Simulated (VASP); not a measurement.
# LaB2Rh3 (P6/mmm) in VASP: notebook

Runs on LaB2Rh3. Level: PBEsol. Tasks: single point.

Everything below comes from runs of VASP 6.6.1. Logs are shortened: lines on timing, memory, paths and dates and some standing lists are left out, and cuts for length are marked.

## 1. The cell of the first run

The structure is hexagonal, space group P6/mmm (No. 191). Conventional cell: a = 5.442 Å, b = 5.442 Å, c = 3.123 Å, α = 90.00°, β = 90.00°, γ = 120.00°. Within 4.1 Å of La (site symmetry 6/mmm) lie 2 La at 3.12 Å and 12 Rh at 3.14 Å and 6 B at 3.14 Å. B (site symmetry -6m2) has 6 Rh at 2.22 Å within 2.9 Å. Within 2.9 Å of Rh (site symmetry mmm) lie 4 B at 2.22 Å and 4 Rh at 2.72 Å.

## 2. Single point, PBEsol

Contents of INCAR:

```
PREC     = Accurate       # precision mode
ENCUT    = 520            # plane-wave cutoff, eV
EDIFF    = 1E-7           # SCF threshold, eV
ISMEAR   = -1             # smearing method
SIGMA    = 0.05           # smearing width, eV
LREAL    = False          # projectors in reciprocal space
LASPH    = True           # aspherical terms in the spheres
NELM     = 100            # most SCF steps
ALGO     = Normal         # electronic algorithm
ISIF     = 2              # what is computed and relaxed
LWAVE    = False          # write WAVECAR
LCHARG   = True           # write CHGCAR
GGA      = PS             # functional
LELF     = True           # ELF
LVHAR    = True         
NBANDS   = 40             # bands
```

Contents of KPOINTS:

```
regular mesh
0
Gamma
  7 7 10
```

Contents of POSCAR:

```
LaB2Rh3
1.0
    5.4417861152      0.0000000000      0.0000000000
   -2.7208930576      4.7127250178      0.0000000000
    0.0000000000      0.0000000000      3.1234651307
La B Rh
1 2 3
Direct
    0.0000000000      0.0000000000      0.0000000000
    0.3333333333      0.6666666667      0.0000000000
    0.6666666667      0.3333333333      0.0000000000
    0.5000000000      0.0000000000      0.5000000000
    0.5000000000      0.5000000000      0.5000000000
    0.0000000000      0.5000000000      0.5000000000
```

Potentials or basis: VASP PAW PBE potentials, release 64 (La, B, Rh_pv).

Command:

```
cat potpaw_PBE.64/La/POTCAR potpaw_PBE.64/B/POTCAR potpaw_PBE.64/Rh_pv/POTCAR > POTCAR
mpirun -np 1 vasp_std > vasp.out
```

OUTCAR:

```text
PREC = Accurate
   ENCUT = 520
   EDIFF = 1E-7
   ISMEAR = -1
   LREAL = False
   LASPH = True
   NELM = 100
   ISIF = 2
   GGA = PS

 ion  position               nearest neighbor table
   1  0.000  0.000  0.000-   4 3.14   4 3.14   4 3.14   4 3.14   5 3.14   6 3.14   6 3.14   6 3.14
                             6 3.14   5 3.14   5 3.14   5 3.14
   2  0.333  0.667  0.000-   6 2.22   6 2.22   4 2.22   4 2.22   5 2.22   5 2.22
   3  0.667  0.333  0.000-   6 2.22   6 2.22   4 2.22   4 2.22   5 2.22   5 2.22
   4  0.500  0.000  0.500-   2 2.22   3 2.22   2 2.22   3 2.22   5 2.72   6 2.72   5 2.72   6 2.72
                             1 3.14   1 3.14   1 3.14   1 3.14
   5  0.500  0.500  0.500-   2 2.22   3 2.22   2 2.22   3 2.22   6 2.72   6 2.72   4 2.72   4 2.72
                             1 3.14   1 3.14   1 3.14   1 3.14
   6  0.000  0.500  0.500-   2 2.22   3 2.22   2 2.22   3 2.22   5 2.72   5 2.72   4 2.72   4 2.72
                             1 3.14   1 3.14   1 3.14   1 3.14

  LATTYP: Found a hexagonal cell.
 ALAT       =     5.4417861152
 C/A-ratio  =     0.5739779301

  Lattice vectors:

 A1 = (   5.4417861152,   0.0000000000,   0.0000000000)
 A2 = (  -2.7208930576,   4.7127250178,   0.0000000000)
 A3 = (   0.0000000000,   0.0000000000,   3.1234651307)

Analysis of symmetry for initial positions (statically):
=====================================================================
 Subroutine PRICEL returns:
 Original cell was already a primitive cell.

 Routine SETGRP: Setting up the symmetry group for a
 hexagonal supercell.

 Subroutine GETGRP returns: Found 24 space group operations
 (whereof 24 operations were pure point group operations)
 out of a pool of 24 trial point group operations.

The static configuration has the point symmetry D_6h.

Analysis of symmetry for dynamics (positions and initial velocities):
=====================================================================
 Subroutine PRICEL returns:
 Original cell was already a primitive cell.

 Routine SETGRP: Setting up the symmetry group for a
 hexagonal supercell.

 Subroutine GETGRP returns: Found 24 space group operations
 (whereof 24 operations were pure point group operations)
 out of a pool of 24 trial point group operations.

The dynamic configuration has the point symmetry D_6h.

 Subroutine INISYM returns: Found 24 space group operations
 (whereof 24 operations are pure point group operations),
 and found     1 'primitive' translations

----------------------------------------------------------------------------------------

                                     Primitive cell

  volume of cell :      80.1033

  direct lattice vectors                    reciprocal lattice vectors
     5.441786115  0.000000000  0.000000000     0.183763194  0.106095730  0.000000000
    -2.720893058  4.712725018  0.000000000     0.000000000  0.212191460  0.000000000
     0.000000000  0.000000000  3.123465131     0.000000000  0.000000000  0.320157248

  length of vectors
     5.441786115  5.441786115  3.123465131     0.212191460  0.212191460  0.320157248

  position of ions in fractional coordinates (direct lattice)
     0.000000000  0.000000000  0.000000000
     0.333333333  0.666666667  0.000000000
     0.666666667  0.333333333  0.000000000
     0.500000000  0.000000000  0.500000000
     0.500000000  0.500000000  0.500000000
     0.000000000  0.500000000  0.500000000

  ion indices of the primitive-cell ions
   primitive index   ion index
                 1           1
                 2           2
                 3           3
                 4           4
                 5           5
                 6           6

----------------------------------------------------------------------------------------

 KPOINTS: regular mesh

Automatic generation of k-mesh.
 Grid dimensions read from file:
 generate k-points for:    7    7   10

 Generating k-lattice:

  Cartesian coordinates                     Fractional coordinates (reciprocal lattice)
     0.026251885  0.015156533  0.000000000     0.142857143  0.000000000  0.000000000
     0.000000000  0.030313066  0.000000000     0.000000000  0.142857143  0.000000000
     0.000000000  0.000000000  0.032015725     0.000000000  0.000000000  0.100000000

  Length of vectors
     0.030313066  0.030313066  0.032015725

  Shift w.r.t. Gamma in fractional coordinates (k-lattice)
     0.000000000  0.000000000  0.000000000

 Subroutine IBZKPT returns following result:
 ===========================================

 Found     48 irreducible k-points:

 Following reciprocal coordinates:
            Coordinates               Weight
  0.000000  0.000000  0.000000      1.000000
  0.142857  0.000000  0.000000      6.000000
  0.285714  0.000000  0.000000      6.000000
  0.428571  0.000000  0.000000      6.000000
  0.142857  0.142857  0.000000      6.000000
  0.285714  0.142857  0.000000     12.000000
[... 16 lines left out ...]
  0.428571  0.142857  0.200000     12.000000
  0.285714  0.285714  0.200000     12.000000
 [... further k-points ...]
   k-points           NKPTS =     48   k-points in BZ     NKDIM =     48   number of bands    NBANDS=     40
   number of dos      NEDOS =    301   number of ions     NIONS =      6
   total plane-waves  NPLWV =  38400
   dimension x,y,z NGX =    40 NGY =   40 NGZ =   24
   dimension x,y,z NGXF=    80 NGYF=   80 NGZF=   48
   ions per type =               1   2   3
   NGX,Y,Z   is equivalent  to a cutoff of  12.22, 12.22, 12.77 a.u.
   NGXF,Y,Z  is equivalent  to a cutoff of  24.44, 24.44, 25.55 a.u.
 SYSTEM =  unknown system
   PREC   = accura    normal or accurate (medium, high low for compatibility)
   ISTART =      0    job   : 0-new  1-cont  2-samecut
   ICHARG =      2    charge: 1-file 2-atom 10-const
   ISPIN  =      1    spin polarized calculation?
   LNONCOLLINEAR =      F non collinear calculations
   LSORBIT =      F    spin-orbit coupling
   LASPH  =      T    aspherical Exc in radial PAW
   ENCUT  =  520.0 eV  38.22 Ry    6.18 a.u.  10.12 10.12  5.81*2*pi/ulx,y,z
   NELM   =    100;   NELMIN=  2; NELMDL= -5     # of ELM steps
   EDIFF  = 0.1E-06   stopping-criterion for ELM
   LREAL  =      F    real-space projection
   EDIFFG = 0.1E-05   stopping-criterion for IOM
   NSW    =      0    number of steps for IOM
   IBRION =     -1    ionic relax: 0-MD 1-quasi-New 2-CG
   NFREE  =      0    steps in history (QN), initial steepest desc. (CG)
   ISIF   =      2    stress and relaxation
   ISYM   =      2    0-nonsym 1-usesym 2-fastsym
   POTIM  = 0.5000    time-step for ionic-motion
   TEBEG  =    0.0;   TEEND  =   0.0 temperature during run
   PSTRESS=    0.0 pullay stress
   NELECT =      62.0000    total number of electrons
   NUPDOWN=      -1.0000    fix difference up-down
   EMIN   =  10.00;   EMAX   =-10.00  energy-range for DOS
   EFERMI =   0.00;   METHOD = LEGACY
   ISMEAR =    -1;   SIGMA  =   0.05  broadening in eV -4-tet -1-fermi 0-gaus
   EFERMI_NEDOS =   21; number of points for ismear=-14 and -15
   IALGO  =     38    algorithm
   IMIX   =      4    mixing-type and parameters
     AMIX     =   0.40;   BMIX     =  1.00
     AMIX_MAG =   1.60;   BMIX_MAG =  1.00
  volume/ion in A,a.u.               =      13.35        90.09
  Fermi-wavevector in a.u.,A,eV,Ry     =   1.503103  2.840452 30.739883  2.259318
  Thomas-Fermi vector in A             =   2.614257
   LORBIT       =      0    0 simple, 1 ext, 2 COOP (PROOUT), +10 PAW based schemes
   GGA     = PS    functional components
   LHFCALC =     F    Hartree Fock is set to
   AEXX    =    0.0000 exact exchange contribution
   IVDW    =     0    specifies the selected vdW correction
   LEPSILON=     F    determine dielectric tensor
   LRPA    =     F    only Hartree local field effects (RPA)
 non-spin polarized calculation
  energy-cutoff  :      520.00
  volume of cell :       80.10
 maximum number of plane-waves:      2180
   NGX = 21   NGY = 21   NGZ = 11

 number of electron      61.9999988 magnetization

 Free energy of the ion-electron system (eV)
  ---------------------------------------------------
  ext. energy  EPLUGINS =         0.00000000
  ---------------------------------------------------
  free energy    TOTEN  =       -48.07649044 eV

  energy without entropy =      -48.05810618  energy(sigma->0) =      -48.06729831

 E-fermi :  11.0727     XC(G=0): -12.9821

 val. band max:       11.0664317586   @ k =   0.2857   0.2857   0.5000
 cond. band min:      11.0935895801   @ k =   0.1429   0.0000   0.1000
 fundamental gap:      0.0271578216
 Fermi energy:        11.0726854162

 k-point     1 :       0.0000    0.0000    0.0000
  band No.  band energies     occupation
      1     -35.9672      2.00000
      2     -35.5941      2.00000
      3     -35.5941      2.00000
      4     -35.4887      2.00000
      5     -35.4299      2.00000
      6     -35.4299      2.00000
[... 32 lines left out ...]
     39      14.0434      0.00000
     40      14.2694      0.00000

 k-point     2 :       0.1429    0.0000    0.0000
  band No.  band energies     occupation
      1     -35.9490      2.00000
      2     -35.6042      2.00000
      3     -35.5870      2.00000
      4     -35.4861      2.00000
      5     -35.4324      2.00000
      6     -35.4299      2.00000
[... 32 lines left out ...]
     39      14.0443      0.00000
     40      14.2741      0.00000

 k-point     3 :       0.2857    0.0000    0.0000
  band No.  band energies     occupation
      1     -35.9007      2.00000
      2     -35.6349      2.00000
      3     -35.5703      2.00000
      4     -35.4792      2.00000
      5     -35.4394      2.00000
      6     -35.4299      2.00000
[... 32 lines left out ...]
     39      14.0752      0.00000
     40      14.2989      0.00000

 k-point     4 :       0.4286    0.0000    0.0000
  band No.  band energies     occupation
      1     -35.8465      2.00000
      2     -35.6754      2.00000
      3     -35.5557      2.00000
      4     -35.4709      2.00000
      5     -35.4478      2.00000
      6     -35.4299      2.00000
[... 32 lines left out ...]
     39      14.2651      0.00000
     40      14.4260      0.00000
[... 772 lines left out ...]
     39      14.1418      0.00000
     40      14.2170      0.00000

 k-point    23 :       0.4286    0.1429    0.2000
  band No.  band energies     occupation
      1     -35.8175      2.00000
      2     -35.6984      2.00000
      3     -35.5445      2.00000
      4     -35.4987      2.00000
      5     -35.4824      2.00000
      6     -35.4599      2.00000
[... 32 lines left out ...]
     39      14.2211      0.00000
     40      14.3166      0.00000

 k-point    24 :       0.2857    0.2857    0.2000
  band No.  band energies     occupation
      1     -35.7974      2.00000
      2     -35.7210      2.00000
      3     -35.5390      2.00000
      4     -35.4962      2.00000
      5     -35.4849      2.00000
      6     -35.4599      2.00000
[... 32 lines left out ...]
     39      14.2501      0.00000
     40      14.2699      0.00000

 [... further k-points ...]
[... 5 lines left out ...]
  --------------------------------------------------------------------------------------
  -------------------------------------------------------------------------------------
  Total       -0.0258347     -0.0258347      0.0127386     -0.0000000      0.0000000      0.0000000
  in kB       -0.5167308     -0.5167308      0.2547899     -0.0000000      0.0000000      0.0000000
  external PRESSURE =      -0.2595573 kB  Pullay stress =       0.0000000 kB

 VOLUME and BASIS-vectors are now :
 -----------------------------------------------------------------------------
  energy-cutoff  :      520.00
  volume of cell :       80.10
      direct lattice vectors                 reciprocal lattice vectors
     5.441786115  0.000000000  0.000000000     0.183763194  0.106095730  0.000000000
    -2.720893058  4.712725018  0.000000000     0.000000000  0.212191460  0.000000000
     0.000000000  0.000000000  3.123465131     0.000000000  0.000000000  0.320157248

 POSITION                                       TOTAL-FORCE (eV/Angst)
 -----------------------------------------------------------------------------------
      0.00000      0.00000      0.00000        -0.000000      0.000000     -0.000000
     -0.00000      3.14182      0.00000        -0.000000      0.000000     -0.000000
      2.72089      1.57091      0.00000         0.000000     -0.000000      0.000000
      2.72089      0.00000      1.56173        -0.000000      0.000000     -0.000000
      1.36045      2.35636      1.56173        -0.000000      0.000000     -0.000000
     -1.36045      2.35636      1.56173        -0.000000      0.000000     -0.000000
 -----------------------------------------------------------------------------------
    total drift:                               -0.000000      0.000000     -0.000000

  FREE ENERGIE OF THE ION-ELECTRON SYSTEM (eV)
  ---------------------------------------------------
  free  energy   TOTEN  =       -48.0764904413 eV

  energy  without entropy=      -48.0581061780  energy(sigma->0) =      -48.06729831
```

Run time: 84 s. Hardware: 1 thread of Intel Xeon 6975P-C (Granite Rapids), shared host; peak memory 0.29 GiB.

Results:

```
Free energy            : -48.0765 eV
Pressure               : 0.0 GPa
Band gap on the k mesh : zero (bands 31 and 32 overlap by 1.04 eV)
```

Caveat: the PAW data sets were made with another functional, which shifts forces and pressure a little; spin-orbit coupling is left out, which moves the levels of the heavy elements.

[end of part 1 of 2]
